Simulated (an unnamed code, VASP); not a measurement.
# ZnGeP2: VASP beside the unnamed code, part 2 of 2

Wanted: the spread between two codes on one cell, functional and k mesh. The cell is taken from a series of runs on this material, whose earlier steps may have relaxed, scaled, displaced or heated it; both programs get it as it stands.

VASP 6.6.1 and the unnamed code.

So far: The starting structure; VASP: dielectric response, PBEsol.

**3. The unnamed code: dielectric response, PBEsol**

Level of this step: the unnamed code beside VASP: Kohn-Sham DFT, plane waves, PBEsol (unnamed code).

Unnamed-code runs on norm-conserving files of PseudoDojo.

The same cell, functional and mesh now go to the unnamed code, which takes its cutoff from its data sets.

Input file input.yaml:

```yaml
crystal:
  lattice:
    - [-2.73, 2.73, 5.38]
    - [2.73, -2.73, 5.38]
    - [2.73, 2.73, -5.38]
  atoms:
    - { symbol: Zn, position: [0.0, 0.0, 0.0] }
    - { symbol: Zn, position: [0.75, 0.25, 0.5] }
    - { symbol: Ge, position: [0.5, 0.5, 0.0] }
    - { symbol: Ge, position: [0.25, 0.75, 0.5] }
    - { symbol: P, position: [0.375, 0.389, 0.514] }
    - { symbol: P, position: [0.611, 0.125, 0.986] }
    - { symbol: P, position: [0.875, 0.861, 0.486] }
    - { symbol: P, position: [0.139, 0.625, 0.014] }
kpoints:
  mp_grid: { grid: [6, 6, 6] }
scf:
  occupations: { method: fixed }
hamiltonian:
  xc: pbesol
  pseudopotentials: { kind: nc }
dielectric: {}
```

On the command line:

```console
$ dft run input.yaml --threads 8 --pin off --max-ram 16384MiB --backend cpu --events-out ev --progress --plain --runs-dir out
```

Numbers of over 12 decimals in the logs are rounded to 6 here.

The log of the run:

```text
Engine: dft, x86_64-unknown-linux-gnu
Pseudopotentials: kind: nc
Pseudopotential: Zn, nc, valence charge 20, recommended cutoff 1142.878222 eV (normal), Zn.nc.paw (PseudoDojo's, or run here from an input of PseudoDojo's: the run reads no file of this project's for it)
Pseudopotential: Ge, nc, valence charge 14, recommended cutoff 1061.244064 eV (normal), Ge.nc.paw (PseudoDojo's, or run here from an input of PseudoDojo's: the run reads no file of this project's for it)
Pseudopotential: P, nc, valence charge 5, recommended cutoff 598.650497 eV (normal), P.nc.paw (PseudoDojo's, or run here from an input of PseudoDojo's: the run reads no file of this project's for it)
Functional definition: PBEsol
  exchange = pbesol_x
  correlation = pbesol_c
Crystal: 8 atoms, lattice volume = 160.386 Å³
Basis set: ecut = 1142.878222 eV, 14033 PW (Γ), exchange–correlation on 160×160×160 points (8 copies of the dense FFT grid, shifted against one another)
Bands: 53, of which v1, the nominal top of the filled ones, is band 44 counted from 1 (43 counted from 0)
Symmetry: 8 space group operations
k-points: 112 of 216 (irreducible under 1 space group operation, time reversal used)
Non-local potential: Zn, projectors of the file, l = 0: 2, l = 1: 2, l = 2: 2
Non-local potential: Ge, projectors of the file, l = 0: 2, l = 1: 2, l = 2: 2
Non-local potential: P, projectors of the file, l = 0: 2, l = 1: 2, l = 2: 2
Initial density: superposition of atomic densities (chi_scale 0.1, normalization cell, long waves kept (reshape's long-wave potential 0.04 eV rms))
Initial wavefunctions: pseudopotential atomic-orbital guess
Functional: x = pbesol(κ = 0.804, μ = 0.123457), c = pbesol(β = 0.046)
SCF iter   1: F=—  HF=-16980.609277 eV  |F-HF|=—  |Δ(HF+E_count)|=         —  Δρ=4.80e-2  dr2=4.27e0  ethr=3.10e-3  ⟨swp⟩=5.1  Hψ=22369  notcnv=0  defer=573
preconditioner: auto → Resta (q_TF=auto, 2.469 Å⁻¹)  ε∞=3.9  [insulator: Δε(μ)=1.620 eV  Ē_g=14.597 eV  n_scr=36 (ndim 8)  ℏωp=24.9 eV  f_vac=0.000  ε∞_Penn≈3.9]
SCF iter   2: F=—  HF=-16979.551025 eV  |F-HF|=—  |Δ(HF+E_count)|=    1.06e0  Δρ=2.15e-2  dr2=7.57e-1  ethr=3.10e-3  ⟨swp⟩=4.0  Hψ=10010  notcnv=0  defer=759
SCF iter   3: F=—  HF=-16979.369067 eV  |F-HF|=—  |Δ(HF+E_count)|=   1.82e-1  Δρ=7.41e-3  dr2=6.68e-2  ethr=8.60e-4  ⟨swp⟩=3.4  Hψ=9384  notcnv=0  defer=784
SCF iter   4: F=—  HF=-16979.359356 eV  |F-HF|=—  |Δ(HF+E_count)|=   9.71e-3  Δρ=2.12e-3  dr2=6.37e-3  ethr=7.59e-5  ⟨swp⟩=2.0  Hψ=8356  notcnv=0  defer=784
SCF iter   5: F=—  HF=-16979.359965 eV  |F-HF|=—  |Δ(HF+E_count)|=   6.09e-4  Δρ=5.35e-4  dr2=4.31e-4  ethr=7.23e-6  ⟨swp⟩=2.1  Hψ=9957  notcnv=0  defer=784
SCF iter   6: F=—  HF=-16979.360352 eV  |F-HF|=—  |Δ(HF+E_count)|=   3.88e-4  Δρ=1.13e-4  dr2=1.27e-5  ethr=4.90e-7  ⟨swp⟩=2.0  Hψ=8671  notcnv=0  defer=784
SCF iter   7: F=—  HF=-16979.360358 eV  |F-HF|=—  |Δ(HF+E_count)|=   5.86e-6  Δρ=1.54e-5  dr2=2.22e-7  ethr=1.44e-8  ⟨swp⟩=2.9  Hψ=10186  notcnv=0  defer=747
SCF iter   8: F=—  HF=-16979.360872 eV  |F-HF|=—  |Δ(HF+E_count)|=   5.14e-4  Δρ=4.38e-6  dr2=1.84e-8  ethr=2.53e-10  ⟨swp⟩=2.0  Hψ=10832  notcnv=0  defer=516
SCF iter   9: F=—  HF=-16979.360872 eV  |F-HF|=—  |Δ(HF+E_count)|=   1.00e-9  Δρ=6.95e-7  dr2=7.42e-10  ethr=2.10e-11  ⟨swp⟩=2.0  Hψ=10491  notcnv=0  defer=516
SCF iter  10: F=-16979.360872 eV  HF=-16979.360872 eV  |F-HF|=3.64e-11  |Δ(HF+E_count)|=  4.66e-10  Δρ=1.51e-7  dr2=4.43e-11  ethr=1.00e-12  ⟨swp⟩=13.6  Hψ=29278  notcnv=0
SCF 1 converged in 10 iterations: F = -16979.360872 eV  dr2 = 4.43e-11
NSCF: frozen V_eff on 4 k-points
DFPT response loops at Γ: preconditioner auto → Resta (q_TF=auto, 2.469 Å⁻¹)  ε∞=6.8 (no band partly filled); β = 1.00, the filter's whole step (`scf.mixing.beta` (0.50) is not read by the response loops at its default; to damp them type it under 1.00, their step now; it binds the ground state too); Broyden in place of MSR1
── the response to a field inside a basis, on 8×8×10 k-points: an SCF that follows is theirs, and a resumed run solves both again ──
Bands: 45, of which v1, the nominal top of the filled ones, is band 44 counted from 1 (43 counted from 0)
k-points: 180 of 640 (irreducible under 2 space group operations, time reversal used)
Initial density: handed on by an earlier stage of this run
Initial wavefunctions: pseudopotential atomic-orbital guess (no wavefunctions were taken with the density)
Eigensolver: Dense (180 Hₖ)
SCF iter   1: F=—  HF=-16978.797242 eV  |F-HF|=—  |Δ(HF+E_count)|=         —  Δρ=7.97e-4  dr2=2.07e-4  ethr=1.00e-1
preconditioner: auto → Resta (q_TF=auto, 2.469 Å⁻¹)  ε∞=4.7  [insulator: Δε(μ)=1.338 eV  Ē_g=12.989 eV  n_scr=36 (ndim 8)  ℏωp=24.9 eV  f_vac=0.019  ε∞_Penn≈4.7]
SCF iter   2: F=—  HF=-16978.797265 eV  |F-HF|=—  |Δ(HF+E_count)|=   2.31e-5  Δρ=4.01e-4  dr2=6.00e-5  ethr=2.35e-7
SCF iter   3: F=—  HF=-16978.797280 eV  |F-HF|=—  |Δ(HF+E_count)|=   1.50e-5  Δρ=5.10e-5  dr2=3.82e-6  ethr=6.82e-8
SCF iter   4: F=—  HF=-16978.797280 eV  |F-HF|=—  |Δ(HF+E_count)|=   2.30e-7  Δρ=2.17e-5  dr2=6.03e-7  ethr=4.34e-9
SCF iter   5: F=-16978.797280 eV  HF=-16978.797280 eV  |F-HF|=2.84e-8  |Δ(HF+E_count)|=   6.80e-8  Δρ=4.61e-6  dr2=2.52e-8  ethr=6.86e-10
SCF 1 converged in 5 iterations: F = -16978.797280 eV  dr2 = 2.52e-8
DFPT response loops at Γ: preconditioner auto → Resta (q_TF=auto, 2.469 Å⁻¹)  ε∞=6.7 (no band partly filled); β = 1.00, the filter's whole step (`scf.mixing.beta` (0.50) is not read by the response loops at its default; to damp them type it under 1.00, their step now; it binds the ground state too); Broyden in place of MSR1
SCF converged after 10 iterations
Free energy (F): -16979.360872 eV
Harris-Foulkes:  -16979.360872 eV  (|F-HF|=3.64e-11)
Internal energy: -16979.360872 eV  (E = F + TS)
E sigma→0 (E₀):  -16979.360872 eV
Fermi energy:    8.152949 eV
--- Per-component energies (eV) ---
  E_band       = -1542.307251
  E_kinetic    = 8941.309323
  E_local      = -16514.945344  (includes V_loc(G=0)·N_el)
  E_nonlocal   = -5065.899124
  E_hartree    = 6748.917748
  E_xc         = -2607.894160
  E_vxc        = -2400.607802  (∫ρ·V_xc dr)
  E_ewald      = -8480.849314
  E_smearing   = -0.000000  (= −TS)
  E_closure    = -0.000000  (closes the sum)
  Σ components = -16979.360872   (vs F -16979.360872, Δ=0.00e0)
--- Band table (eV; the first three rows and the last of 112) ---
  k-point 0: bands = [... 40 lower, 5.7525, 8.0969, 8.0969, 8.1529, 9.5455, 9.5673, 9.8908, 11.3260, ... 5 higher]
  k-point 1: bands = [... 40 lower, 6.0021, 6.5921, 7.4657, 7.9990, 9.8832, 10.2668, 11.2339, 11.2688, ... 5 higher]
  k-point 2: bands = [... 40 lower, 6.3010, 6.4125, 7.0408, 7.7228, 10.1815, 10.2229, 10.8755, 11.8136, ... 5 higher]
  k-point 111: bands = [... 40 lower, 6.2641, 6.2641, 6.9433, 6.9433, 9.5252, 9.5252, 9.6615, 9.6615, ... 5 higher]
--- Dielectric response (ions clamped): 3 representative field directions + reference, inside a basis on a mesh of 640 k-points (Σ response iterations 9) ---
  ε∞ (high-frequency dielectric tensor):
       11.955230     0.000000     0.000000
        0.000000    11.955230     0.000000
        0.000000     0.000000    12.372627
  Born effective charges Z* (e; rows j = field, columns β = displacement):
    site 0:
         1.75774    0.06179    0.00000
        -0.06179    1.75774    0.00000
         0.00000    0.00000    1.54120
    site 1:
         1.75774   -0.06179    0.00000
         0.06179    1.75774    0.00000
         0.00000    0.00000    1.54120
    site 2:
         2.04459   -0.20307    0.00000
         0.20307    2.04459    0.00000
         0.00000    0.00000    2.28355
    site 3:
         2.04459    0.20307   -0.00000
        -0.20307    2.04459    0.00000
         0.00000    0.00000    2.28355
    site 4:
        -1.81586   -0.00000    0.00000
         0.00000   -1.98647    0.12046
         0.00000    0.00124   -1.91237
    site 5:
        -1.98647   -0.00000   -0.12046
        -0.00000   -1.81586   -0.00000
        -0.00124   -0.00000   -1.91237
    site 6:
        -1.81586   -0.00000    0.00000
         0.00000   -1.98647   -0.12046
        -0.00000   -0.00124   -1.91237
    site 7:
        -1.98647    0.00000    0.12046
         0.00000   -1.81586   -0.00000
         0.00124   -0.00000   -1.91237
  Z* charge neutrality: 1.748e-2 e pre-enforcement
  solved inside a basis spanned on kpoints, on 8×8×10 k-points, its susceptibility summed on 10×10×12: ε∞ is read to err by 6.7e-2, Z* by 2.9e-2 e (field_mesh: kpoints solves on kpoints); Z* is corrected for what the basis lacks
```

Elapsed: 9.6 min, on 8 threads of Intel Xeon at 2.70GHz, shared host; peak memory 13 GiB.

**4. Side by side**

Known differences besides the potentials themselves: fixed occupations in the unnamed code, narrow Gaussian smearing in VASP; VASP's response is taken on the typed mesh, the unnamed code refines its own for the field response alone; the data sets hold 88 valence electrons in the unnamed code (NC files) and 72 in VASP; the cutoff is 1142.88 eV in the unnamed code and 410 eV in VASP; VASP leaves aspherical gradient terms in its spheres out (LASPH is not set), the unnamed code keeps them. Total energies have different zeros and are not compared.

The two programs side by side:

| quantity | unnamed code | VASP | difference |
| --- | --- | --- | --- |
| ε∞ xx | 11.96 | 12.01 | -0.44 % |
| ε∞ yy | 11.96 | 12.01 | -0.44 % |
| ε∞ zz | 12.37 | 12.52 | -1.15 % |

**5. VASP: single point, PBEsol**

With cell and atoms fixed, the geometry can't cause a difference; cores, projectors, grids and the points listed under the comparison can.

Input file INCAR:

```
SYSTEM = ZnGeP2
PREC = Accurate
ENCUT = 410
EDIFF = 1E-06
NELM = 100
ISMEAR = 0
SIGMA = 0.01
LREAL = .FALSE.
ALGO = Normal
GGA = PS
NBANDS = 44
LORBIT = 11
LWAVE = .FALSE.
LCHARG = .FALSE.
KPAR = 2
ISIF = 2
```

Input file POSCAR:

```
ZnGeP2
1.0
   -2.7300000000      2.7300000000      5.3800000000
    2.7300000000     -2.7300000000      5.3800000000
    2.7300000000      2.7300000000     -5.3800000000
Zn Ge P
2 2 4
Direct
    0.0000000000      0.0000000000      0.0000000000
    0.7500000000      0.2500000000      0.5000000000
    0.5000000000      0.5000000000      0.0000000000
    0.2500000000      0.7500000000      0.5000000000
    0.3750000000      0.3890000000      0.5140000000
    0.6110000000      0.1250000000      0.9860000000
    0.8750000000      0.8610000000      0.4860000000
    0.1390000000      0.6250000000      0.0140000000
```

Input file KPOINTS:

```
Automatic mesh
0
Gamma
6 6 6
0 0 0
```

PAW data sets: Zn, Ge_d and P (PBE family, release 64).

On the command line:

```console
$ mpirun -np 2 vasp_std
```

The log of the run:

```text
[banner, memory and clock lines left out]
running    2 mpi-ranks, on    1 nodes
[...]
[... a notice as in an earlier step ...]

 LDA part: xc-table for (Slater+PW92), standard interpolation
 POSCAR, INCAR and KPOINTS ok, starting setup
[...]
entering main loop
       N       E                     dE             d eps       ncg     rms          rms(c)
[... 12 cycles as in an earlier step ...]
DAV:  13    -0.376578639649E+02   -0.45459E-05   -0.94943E-06  2896   0.190E-02    0.352E-03
DAV:  14    -0.376578642659E+02   -0.30101E-06   -0.14425E-06  1956   0.126E-02
   1 F= -.37657864E+02 E0= -.37657864E+02  d E =-.256191E-41
```

OUTCAR, selected parts (step 5):

```text
  Total       -0.8880320     -0.8880320     -1.3046096      0.0000000     -0.0000000      0.0000000
  in kB       -8.8709807     -8.8709807    -13.0323760      0.0000000     -0.0000000      0.0000000
  external PRESSURE =     -10.2581125 kB  Pullay stress =       0.0000000 kB

 POSITION                                       TOTAL-FORCE (eV/Angst)
 -----------------------------------------------------------------------------------
      0.00000      0.00000      0.00000         0.000000     -0.000000     -0.000000
      0.00000      2.73000      2.69000         0.000000     -0.000000      0.000000
      0.00000      0.00000      5.38000         0.000000     -0.000000      0.000000
      2.73000      0.00000      2.69000        -0.000000     -0.000000     -0.000000
      1.44144      1.36500      1.34500        -0.696487     -0.000000      0.000000
      1.36500      4.01856     -1.34500         0.000000      0.696487     -0.000000
      1.28856      1.36500      6.72500         0.696487     -0.000000     -0.000000
      1.36500     -1.28856      4.03500         0.000000     -0.696487      0.000000
 -----------------------------------------------------------------------------------
    total drift:                                0.000022      0.000022      0.000012

  FREE ENERGIE OF THE ION-ELECTRON SYSTEM (eV)
  ---------------------------------------------------
  free  energy   TOTEN  =       -37.6578642659 eV

  energy  without entropy=      -37.6578642659  energy(sigma->0) =      -37.65786427

[... 2 parts as in an earlier step ...]

[... 1 further part left out ...]
[key lines of the parts left out:]
E-fermi :   4.2323
```

The run ends at a pressure of -1.03 GPa, with forces up to 0.70 eV/Å.

**6. The unnamed code: single point, PBEsol**

The same cell, functional and mesh now go to the unnamed code, which takes its cutoff from its data sets.

The cell is taken from a series of runs on this material, whose earlier steps may have relaxed, scaled, displaced or heated it; both programs get it as it stands.

input.yaml, the sections that differ from step 3:

```yaml
kpoints:
  mp_grid: { grid: [6, 6, 6] }
  band_path:
    path:
      - [[0.0, 0.0, 0.0], [0.5, -0.5, 0.0], [0.5, -0.5, 0.12874511], [0.31437256, -0.31437256, 0.31437256], [0.0, 0.0, 0.0], [0.5, 0.5, -0.5], [0.68562744, 0.31437256, -0.31437256], [0.5, 0.0, 0.0], [0.75, -0.25, -0.25], [0.87125489, 0.12874511, -0.5], [0.5, 0.5, -0.5]]
      - [[0.5, -0.5, 0.0], [0.75, -0.25, -0.25]]
    npoints: 5
scf:
  occupations: { method: fixed }
  n_extra_bands: 12
output:
  optics:
    e_range: [0, 14]
    de: 0.025
    sigma: 0.1
    nscf_kmesh: { grid: [8, 8, 8] }
    kdotp_interpolation: "on"
    bands: { spectra_wanted_up_to: 14 }
  write_bands: true
# crystal, hamiltonian: as in step 3
# dielectric: removed
```

On the command line:

```console
$ dft run input.yaml --threads 8 --pin off --max-ram 16384MiB --backend cpu --events-out ev --progress --plain --runs-dir out
```

The log of the run:

```text
[...]
Crystal: 8 atoms, lattice volume = 160.386 Å³
Basis set: ecut = 1142.878222 eV, 14033 PW (Γ)
Bands: 56, of which v1, the nominal top of the filled ones, is band 44 counted from 1 (43 counted from 0)
Symmetry: 8 space group operations
[...]
k-points: 30 of 216 (time reversal used)
[...]
--- Band table (eV; the first three rows and the last of 30) ---
  k-point 0: bands = [... 40 lower, 5.7525, 8.0969, 8.0969, 8.1529, 9.5454, 9.5673, 9.8908, 11.3260, ... 8 higher]
  k-point 1: bands = [... 40 lower, 6.0021, 6.5921, 7.4657, 7.9990, 9.8832, 10.2668, 11.2339, 11.2689, ... 8 higher]
  k-point 2: bands = [... 40 lower, 6.3009, 6.4124, 7.0408, 7.7228, 10.1815, 10.2229, 10.8755, 11.8135, ... 8 higher]
  k-point 29: bands = [... 40 lower, 6.2641, 6.2641, 6.9433, 6.9433, 9.5252, 9.5252, 9.6614, 9.6614, ... 8 higher]
[key lines of the parts left out:]
SCF converged after 8 iterations
Free energy (F): -16979.360871 eV
Fermi energy:    8.152933 eV
```

The job ended after 4.7 min (8 threads of Intel Xeon at 2.70GHz, shared host; peak memory 5.8 GiB).

**7. Side by side**

Compared:

| quantity | unnamed code | VASP | difference |
| --- | --- | --- | --- |
| gap on the k mesh (eV) | 1.310 | 1.319 | -0.010 |

A gap on the mesh is an upper bound, since the band edges may lie between its points.

**8. Other set-ups**

Further runs change the set-up of one program: the unnamed code's method, potentials or start, or VASP's data sets, cutoff or form of LDA. The table gives the unnamed code less VASP for each quantity, since a change that brings one quantity closer may part another.

| run | gap on the k mesh (eV) |
| --- | --- |
| as above | -0.0096 |
| VASP with the data sets Zn_sv_GW, Ge_d_GW and P_GW and a cutoff of 650 eV | -0.0024 |
| VASP with the data sets Zn, Ge_h and P_h and a cutoff of 660 eV | -0.0040 |

**9. Outcome**

| Quantity | Value |
| --- | --- |
| difference in ε∞ zz (dielectric response, PBEsol) | -1.1 % |
| difference in gap on the k mesh (single point, PBEsol) | -0.0096 eV |

The difference in ε∞ zz is -1.1 % (dielectric response, PBEsol), within the 5 % picked in this series as the mark of a large difference. Single point, PBEsol, VASP with the data sets Zn_sv_GW, Ge_d_GW and P_GW and a cutoff of 650 eV: the difference in gap on the k mesh goes from -0.0096 to -0.0024 eV. Single point, PBEsol, VASP with the data sets Zn, Ge_h and P_h and a cutoff of 660 eV: the difference in gap on the k mesh goes from -0.0096 to -0.0040 eV. 3 further runs of this series are not shown here. How closely two codes agree says nothing of how well the functional describes the real material.

[Lines on the potential files, build, host, timing and source positions are cut from VASP's logs without a mark.]

[Logs are printed without paths, hosts, clocks, repeated set-up lines and the standing remarks that a program may print on its own settings, such as how far it seeks lower states.]

[Hosts, paths, dates, database ids (printed as entryN), source tags and the programs' standing remarks are cut or masked in the printed files.]
